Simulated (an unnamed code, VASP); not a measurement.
# Cross-check of NaCl between VASP and the unnamed code

One calculation is typed for both programs; each brings its own data sets and cutoff. How far apart do they land? The cell is taken from a series of VASP runs on this material, whose earlier steps may have relaxed, scaled or displaced it; both programs get it as it stands. Other levels of theory on this material are compared in a session of their own.

Method: plane waves, with VASP 6.6.1 beside it; band structure at PBEsol, spin-orbit coupling, in the unnamed code.

### 1. Starting point

It takes space group Pm-3m (No. 221, cubic). The conventional cell has a = 3.502 Å, b = 3.502 Å, c = 3.502 Å, α = 90.00°, β = 90.00°, γ = 90.00°. Nearest to Na lie 8 Cl at 3.03 Å. Cl has 8 Na at 3.03 Å nearest. Farther neighbours and most contacts between anions are not listed.

### 2. The unnamed code: band structure, PBEsol, spin-orbit coupling

The unnamed code runs on its fully relativistic PAW (standard-fr) files.

The same path points are solved in both programs, so levels can be compared one by one.

Input file input.yaml:

```yaml
crystal:
  lattice:
    - [3.50219, 0.0, 0.0]
    - [0.0, 3.50219, 0.0]
    - [0.0, 0.0, 3.50219]
  atoms:
    - { symbol: Na, position: [0.0, 0.0, 0.0] }
    - { symbol: Cl, position: [0.5, 0.5, 0.5] }
hamiltonian:
  xc: pbesol
  pseudopotentials: { kind: paw_fr }
magnetization:
  noncollinear: true
  spin_orbit: true
kpoints:
  mp_grid: { grid: [8, 8, 8] }
  band_path:
    path:
      - [0.0, 0.0, 0.0]
      - [0.0, 0.1, 0.0]
      - [0.0, 0.2, 0.0]
      - [0.0, 0.3, 0.0]
      - [0.0, 0.43333, 0.0]
      - [0.0, 0.5, 0.0]
      - [0.1, 0.5, 0.0]
      - [0.2, 0.5, 0.0]
      - [0.33333, 0.5, 0.0]
      - [0.43333, 0.5, 0.0]
      - [0.5, 0.5, 0.0]
      - [0.36667, 0.36667, 0.0]
      - [0.26667, 0.26667, 0.0]
      - [0.16667, 0.16667, 0.0]
      - [0.06667, 0.06667, 0.0]
      - [0.03333, 0.03333, 0.03333]
      - [0.13333, 0.13333, 0.13333]
      - [0.23333, 0.23333, 0.23333]
      - [0.33333, 0.33333, 0.33333]
      - [0.46667, 0.46667, 0.46667]
      - [0.46667, 0.5, 0.46667]
      - [0.36667, 0.5, 0.36667]
      - [0.23333, 0.5, 0.23333]
      - [0.13333, 0.5, 0.13333]
      - [0.03333, 0.5, 0.03333]
      - [0.5, 0.5, 0.03333]
      - [0.5, 0.5, 0.16667]
      - [0.5, 0.5, 0.26667]
      - [0.5, 0.5, 0.36667]
      - [0.5, 0.5, 0.5]
    npoints: 1
scf:
  occupations: { method: gaussian, width: 0.02 }
  n_extra_bands: 14
output:
  forces: true
  stress: true
  eigenvalues: true
```

Started as:

```sh
dft run input.yaml --threads 2 --pin off --max-ram 4608MiB --backend cpu --events-out ev --progress --plain --runs-dir out
```

Numbers of over 12 decimals in the logs are rounded to 6 here.

The program printed:

```text
scf.n_extra_bands = 14 over 16 filled bands (N_el = 16.0): the run solves 30 bands
Engine: dft, aarch64-unknown-linux-gnu
Pseudopotentials: kind: paw_fr
Pseudopotential: Na, paw_fr, valence charge 9, recommended cutoff 420 eV (normal), Na.paw#standard-fr
Pseudopotential: Cl, paw_fr, valence charge 7, recommended cutoff 420 eV (normal), Cl.paw#standard-fr
Functional definition: PBEsol
  exchange = pbesol_x
  correlation = pbesol_c
non-collinear run that drives no moment, with spin-orbit: no starting moment large enough to seed its density (crystal.atoms[].spin), no starting occupations that ask for one, no magnetisation constraint and no magnetic field, so the semilocal B_xc is pinned to zero
Crystal: 2 atoms, lattice volume = 42.956 Å³
Basis set: ecut = 420 eV, 847 PW (Γ), exchange–correlation on 48×48×48 points (8 copies of the dense FFT grid, shifted against one another)
Bands: 30, of which v1, the nominal top of the filled ones, is band 16 counted from 1 (15 counted from 0)
Symmetry: 48 space group operations + 48 with time reversal
Magnetic group: BNS 221.93 (UNI 1595), of the structure as read, at distance tolerance 3.5e-5 Å
k-points: 35 of 512
Projection manifold: j_resolved (fully-relativistic pseudo-atomic orbitals)
Non-local potential: Na, projectors of the file, l = 0: 3, l = 1: 4, l = 2: 2
Non-local potential: Cl, projectors of the file, l = 0: 2, l = 1: 4, l = 2: 4
PAW form: soft (Blöchl's): semilocal exchange-correlation on the pseudo side does not see the compensation charge
PAW frozen core: Na, regenerated for the run's functional, and the local potential with it (the file was generated under x = pbe(κ = 0.804, μ = 0.219515), c = pbe(β = 0.066725))
PAW frozen core: Cl, regenerated for the run's functional, and the local potential with it (the file was generated under x = pbe(κ = 0.804, μ = 0.219515), c = pbe(β = 0.066725))
PAW one-centre angular grid: Na, 110 points (default); XC on 96 Gauss nodes
PAW one-centre angular grid: Cl, 110 points (default); XC on 64 Gauss nodes
Initial density: superposition of atomic densities (chi_scale 0.1, normalization cell, long waves kept (reshape's long-wave potential 0.00 eV rms))
Initial wavefunctions: pseudopotential atomic-orbital guess
Functional: x = pbesol(κ = 0.804, μ = 0.123457), c = pbesol(β = 0.046)
SCF iter   1: F=—  HF=-2541.008828 eV  |F-HF|=—  |Δ(HF+E_count)|=         —  Δρ=7.07e-2  dr2=2.01e0  dr2_m=0.00e0 (ungated)  ethr=3.10e-3  |M|=0.00e0 ∫|m|=0.00e0 μB  |m|>n=0.0e0 m-floor=0.0e0 τ_xc=0.0e0  β_m=0.30  ⟨swp⟩=5.9  Hψ=2447  notcnv=0  defer=20
preconditioner: auto → none  [insulator: Δε(μ)=2.364 eV  Ē_g=14.528 eV  σ=0.020 eV  W_gap=1.00  n_scr=6 (ndim 8)  ℏωp=16.0 eV  f_vac=0.000  D(μ)=0.00/eV (n_scr^D=0)  ε∞_Penn≈2.2]
SCF iter   2: F=—  HF=-2540.230426 eV  |F-HF|=—  |Δ(HF+E_count)|=   7.78e-1  Δρ=3.33e-2  dr2=4.26e-1  dr2_m=0.00e0 (ungated)  ethr=3.10e-3  |M|=0.00e0 ∫|m|=0.00e0 μB  |m|>n=0.0e0 m-floor=0.0e0 τ_xc=0.0e0  β_m=0.41  ⟨swp⟩=2.2  Hψ=1024  notcnv=0  defer=286
SCF iter   3: F=—  HF=-2540.044003 eV  |F-HF|=—  |Δ(HF+E_count)|=   1.86e-1  Δρ=7.39e-3  dr2=2.30e-2  dr2_m=0.00e0 (ungated)  ethr=2.67e-3  |M|=0.00e0 ∫|m|=0.00e0 μB  |m|>n=0.0e0 m-floor=0.0e0 τ_xc=0.0e0  β_m=0.56  ⟨swp⟩=2.0  Hψ=729  notcnv=0  defer=286
SCF iter   4: F=—  HF=-2540.039391 eV  |F-HF|=—  |Δ(HF+E_count)|=   4.61e-3  Δρ=1.68e-3  dr2=1.44e-3  dr2_m=0.00e0 (ungated)  ethr=1.44e-4  |M|=0.00e0 ∫|m|=0.00e0 μB  |m|>n=0.0e0 m-floor=0.0e0 τ_xc=0.0e0  β_m=0.58  ⟨swp⟩=2.9  Hψ=747  notcnv=0  defer=286
SCF iter   5: F=—  HF=-2540.039752 eV  |F-HF|=—  |Δ(HF+E_count)|=   3.61e-4  Δρ=3.12e-4  dr2=5.05e-5  dr2_m=0.00e0 (ungated)  ethr=9.00e-6  |M|=0.00e0 ∫|m|=0.00e0 μB  |m|>n=0.0e0 m-floor=0.0e0 τ_xc=0.0e0  β_m=0.79  ⟨swp⟩=2.0  Hψ=616  notcnv=0  defer=286
SCF iter   6: F=—  HF=-2540.039789 eV  |F-HF|=—  |Δ(HF+E_count)|=   3.68e-5  Δρ=7.93e-5  dr2=3.65e-6  dr2_m=0.00e0 (ungated)  ethr=3.16e-7  |M|=0.00e0 ∫|m|=0.00e0 μB  |m|>n=0.0e0 m-floor=0.0e0 τ_xc=0.0e0  β_m=0.78  ⟨swp⟩=2.7  Hψ=769  notcnv=0  defer=286
SCF iter   7: F=-2540.039788 eV  HF=-2540.039788 eV  |F-HF|=3.52e-8  |Δ(HF+E_count)|=   9.51e-7  Δρ=1.06e-5  dr2=5.33e-8  dr2_m=0.00e0 (ungated)  ethr=6.25e-10  |M|=0.00e0 ∫|m|=0.00e0 μB  |m|>n=0.0e0 m-floor=0.0e0 τ_xc=0.0e0  ⟨swp⟩=8.9  Hψ=3071  notcnv=0
SCF 1 converged in 7 iterations: F = -2540.039788 eV  dr2 = 5.33e-8
  greatest PAW one-centre occupation: 0.999 electrons in one spin orbital (limit 2), on the Na atom at site 0 (counted from 0), in its partial waves of l = 0
NSCF: frozen V_eff on 30 k-points
SCF converged after 7 iterations
Magnetization: |M| = 0.0000 μB,  M = (+0.0000, +0.0000, +0.0000) μB
Absolute magnetization: 0.0000 μB (∫|m|)
  site 0: m = (+0.0000, +0.0000, +0.0000) μB, |m| = 0.0000 μB  (R = 1.25 Å)
  site 1: m = (+0.0000, +0.0000, +0.0000) μB, |m| = 0.0000 μB  (R = 1.25 Å)
Free energy (F): -2540.039788 eV
Harris-Foulkes:  -2540.039788 eV  (|F-HF|=3.52e-8)
Internal energy: -2540.039788 eV  (E = F + TS)
E sigma→0 (E₀):  -2540.039788 eV
Fermi energy:    4.206208 eV
--- Per-component energies (eV) ---
  E_band       = -228.631688
  E_kinetic    = 282.132533
  E_local      = -1474.191808  (includes V_loc(G=0)·N_el)
  E_nonlocal   = 144.644132
  E_hartree    = 513.413316
  E_xc         = -144.854942
  E_vxc        = -171.666778  (∫ρ·V_xc dr)
  E_paw        = -895.308438  (= ΣΔE_a)
  E_vpaw       = -36.381901  (= ΣTr[D̂ρ^β])
  E_aug_tail   = 0.000071  (compensation charges beyond the density's cutoff)
  E_ewald      = -966.007972
  E_core_change = 0.133320  (= ΣΔE_core)
  E_smearing   = -0.000000  (= −TS)
  E_closure    = 0.000000  (closes the sum)
  Σ components = -2540.039788   (vs F -2540.039788, Δ=0.00e0)
--- Forces (eV/Å), atoms counted from 1 ---
  atom   1  Na    -0.00000000     0.00000000     0.00000000
  atom   2  Cl     0.00000000     0.00000000    -0.00000000
  max |Σ_I F_I| component: 3.96e-30 eV/Å
--- Stress (GPa, compression-positive) ---
       -1.223822      -0.000000       0.000000
       -0.000000      -1.223822       0.000000
        0.000000       0.000000      -1.223822
  P = ⅓ Tr σ = -1.2238 GPa (-12.238 kbar)
--- Band table (eV; the first three rows and the last of 35) ---
  k-point 0: bands = [... 12 lower, 1.8279, 1.8279, 1.8279, 1.8279, 6.1255, 6.1255, 10.6326, 10.6326, ... 10 higher]
  k-point 1: bands = [... 12 lower, 1.7829, 1.7829, 1.8615, 1.8615, 6.5793, 6.5793, 10.8022, 10.8022, ... 10 higher]
  k-point 2: bands = [... 12 lower, 1.8605, 1.8605, 1.9449, 1.9449, 7.4838, 7.4838, 11.2960, 11.2960, ... 10 higher]
  k-point 34: bands = [... 12 lower, 0.4414, 0.4414, 0.4414, 0.4414, 9.2117, 9.2117, 9.2242, 9.2242, ... 10 higher]
```

The job ended after 9.6 s (2 threads of Arm Neoverse N1, shared host; peak memory 0.37 GiB).

### 3. VASP: band structure, PBEsol, spin-orbit coupling

The same cell, functional, mesh and smearing now go to VASP, with its own data sets and cutoff.

Lines of VASP's logs that name or quote its potential files are left out.

Input file INCAR:

```
SYSTEM = NaCl
PREC = Accurate
ENCUT = 400
EDIFF = 1E-06
NELM = 100
ISMEAR = 0
SIGMA = 0.02
LREAL = .FALSE.
ALGO = Normal
GGA = PS
LNONCOLLINEAR = .TRUE.
MAGMOM = 0 0 0 0 0 0
NBANDS = 26
GGA_COMPAT = .FALSE.
LASPH = .TRUE.
LSORBIT = .TRUE.
LORBIT = 11
LWAVE = .FALSE.
LCHARG = .FALSE.
KPAR = 4
ISIF = 2
```

Input file POSCAR:

```
NaCl
1.0
    3.5021900000      0.0000000000      0.0000000000
    0.0000000000      3.5021900000      0.0000000000
    0.0000000000      0.0000000000      3.5021900000
Na Cl
1 1
Direct
    0.0000000000      0.0000000000      0.0000000000
    0.5000000000      0.5000000000      0.5000000000
```

Input file KPOINTS:

```
Automatic mesh
0
Gamma
8 8 8
0 0 0
```

Input file KPOINTS_OPT:

```
Line mode
16
Line-mode
Reciprocal
  0.00000000   0.00000000   0.00000000 GAMMA
  0.00000000   0.50000000   0.00000000 X

  0.00000000   0.50000000   0.00000000 X
  0.50000000   0.50000000   0.00000000 M

  0.50000000   0.50000000   0.00000000 M
  0.00000000   0.00000000   0.00000000 GAMMA

  0.00000000   0.00000000   0.00000000 GAMMA
  0.50000000   0.50000000   0.50000000 R

  0.50000000   0.50000000   0.50000000 R
  0.00000000   0.50000000   0.00000000 X

  0.50000000   0.50000000   0.00000000 M
  0.50000000   0.50000000   0.50000000 R
```

Potentials, in the order of the species: Na_pv and Cl (PBE family, release 64).

Started as:

```sh
mpirun -np 4 vasp_ncl
```

The program printed:

```text
[banner, memory and clock lines left out]
running    4 mpi-ranks, on    1 nodes
 distrk:  each k-point on    1 cores,    4 groups
 distr:  one band on    1 cores,    1 groups

 POSCAR found type information on POSCAR NaCl
 POSCAR found :  2 types and       2 ions
|                                                                             |
|               ----> ADVICE to this user running VASP <----                  |
|                                                                             |
|     You enforced a specific xc type in the INCAR file but a different       |
|     [... a line on the potential file left out ...]
|     I HOPE YOU KNOW WHAT YOU ARE DOING!                                     |
|                                                                             |

 LDA part: xc-table for (Slater+PW92), standard interpolation
 POSCAR, INCAR and KPOINTS ok, starting setup
 FFT: planning ... GRIDC
 FFT: planning ... GRID_SOFT
 FFT: planning ... GRID
 WAVECAR not read
 entering main loop
       N       E                     dE             d eps       ncg     rms          rms(c)
DAV:   1     0.118858607490E+03    0.11886E+03   -0.58152E+03  1892   0.934E+02
DAV:   2     0.503121392813E+01   -0.11383E+03   -0.10532E+03  1942   0.281E+02
DAV:   3    -0.664442182248E+01   -0.11676E+02   -0.11539E+02  2246   0.948E+01
DAV:   4    -0.693248532341E+01   -0.28806E+00   -0.28748E+00  2088   0.161E+01
DAV:   5    -0.693944371556E+01   -0.69584E-02   -0.69559E-02  2248   0.249E+00    0.212E+00
DAV:   6    -0.675159992677E+01    0.18784E+00   -0.24869E-01  2302   0.383E+00    0.143E+00
DAV:   7    -0.672584850918E+01    0.25751E-01   -0.73469E-02  2422   0.193E+00    0.961E-01
DAV:   8    -0.672477300468E+01    0.10755E-02   -0.75413E-03  2020   0.878E-01    0.433E-01
DAV:   9    -0.672473847209E+01    0.34533E-04   -0.26145E-04  2516   0.147E-01    0.184E-01
DAV:  10    -0.672474100903E+01   -0.25369E-05   -0.10505E-05  2178   0.302E-02    0.183E-01
DAV:  11    -0.672475956411E+01   -0.18555E-04   -0.11314E-05  2266   0.369E-02    0.235E-01
DAV:  12    -0.672482209946E+01   -0.62535E-04   -0.69705E-04  2116   0.236E-01    0.211E-01
DAV:  13    -0.672477456811E+01    0.47531E-04   -0.54159E-05  2186   0.873E-02    0.127E-01
DAV:  14    -0.672476340588E+01    0.11162E-04   -0.10699E-05  2258   0.315E-02    0.821E-02
DAV:  15    -0.672475661906E+01    0.67868E-05   -0.10315E-05  2266   0.366E-02    0.296E-02
DAV:  16    -0.672475527920E+01    0.13399E-05   -0.34326E-06  2260   0.203E-02    0.235E-03
DAV:  17    -0.672475520123E+01    0.77970E-07   -0.94499E-08  1006   0.361E-03
   1 F= -.67247552E+01 E0= -.67247552E+01  d E =-.250643E-11  mag=    -0.0000     0.0000    -0.0000
 Start KPOINTS_OPT (optional k-point list driver)
k-point batch [1-35\96]
       N       E                     dE             ncg
DAV:   1    -0.124081609035E+04   -0.10267E+05     1900
DAV:   2    -0.515943755144E+04   -0.39186E+04     1986
DAV:   3    -0.556017000006E+04   -0.40073E+03     2224
DAV:   4    -0.556982271878E+04   -0.96527E+01     2120
DAV:   5    -0.557003895348E+04   -0.21623E+00     2118
DAV:   6    -0.557004701800E+04   -0.80645E-02     2078
DAV:   7    -0.557004741765E+04   -0.39965E-03     2340
DAV:   8    -0.557004743233E+04   -0.14680E-04     1996
DAV:   9    -0.557004743297E+04   -0.63723E-06     1426
[...]
k-point batch [71-96\96]
       N       E                     dE             ncg
DAV:   1     0.371557424452E+04   -0.12968E+05     1440
DAV:   2     0.916120599793E+03   -0.27995E+04     1512
DAV:   3     0.647809174882E+03   -0.26831E+03     1636
DAV:   4     0.641547466539E+03   -0.62617E+01     1578
DAV:   5     0.641404041294E+03   -0.14343E+00     1664
DAV:   6     0.641398813447E+03   -0.52278E-02     1708
DAV:   7     0.641398574328E+03   -0.23912E-03     1704
DAV:   8     0.641398563039E+03   -0.11289E-04     1630
DAV:   9     0.641398562553E+03   -0.48562E-06     1174
```

[end of part 1 of 2]

[Lines on the potential files, build, host, timing and source positions are cut from VASP's logs without a mark.]

[Logs are printed without paths, hosts, clocks, repeated set-up lines and the standing remarks that a program may print on its own settings, such as how far it seeks lower states.]

[Hosts, paths, dates, database ids (printed as entryN), source tags and the programs' standing remarks are cut or masked in the printed files.]
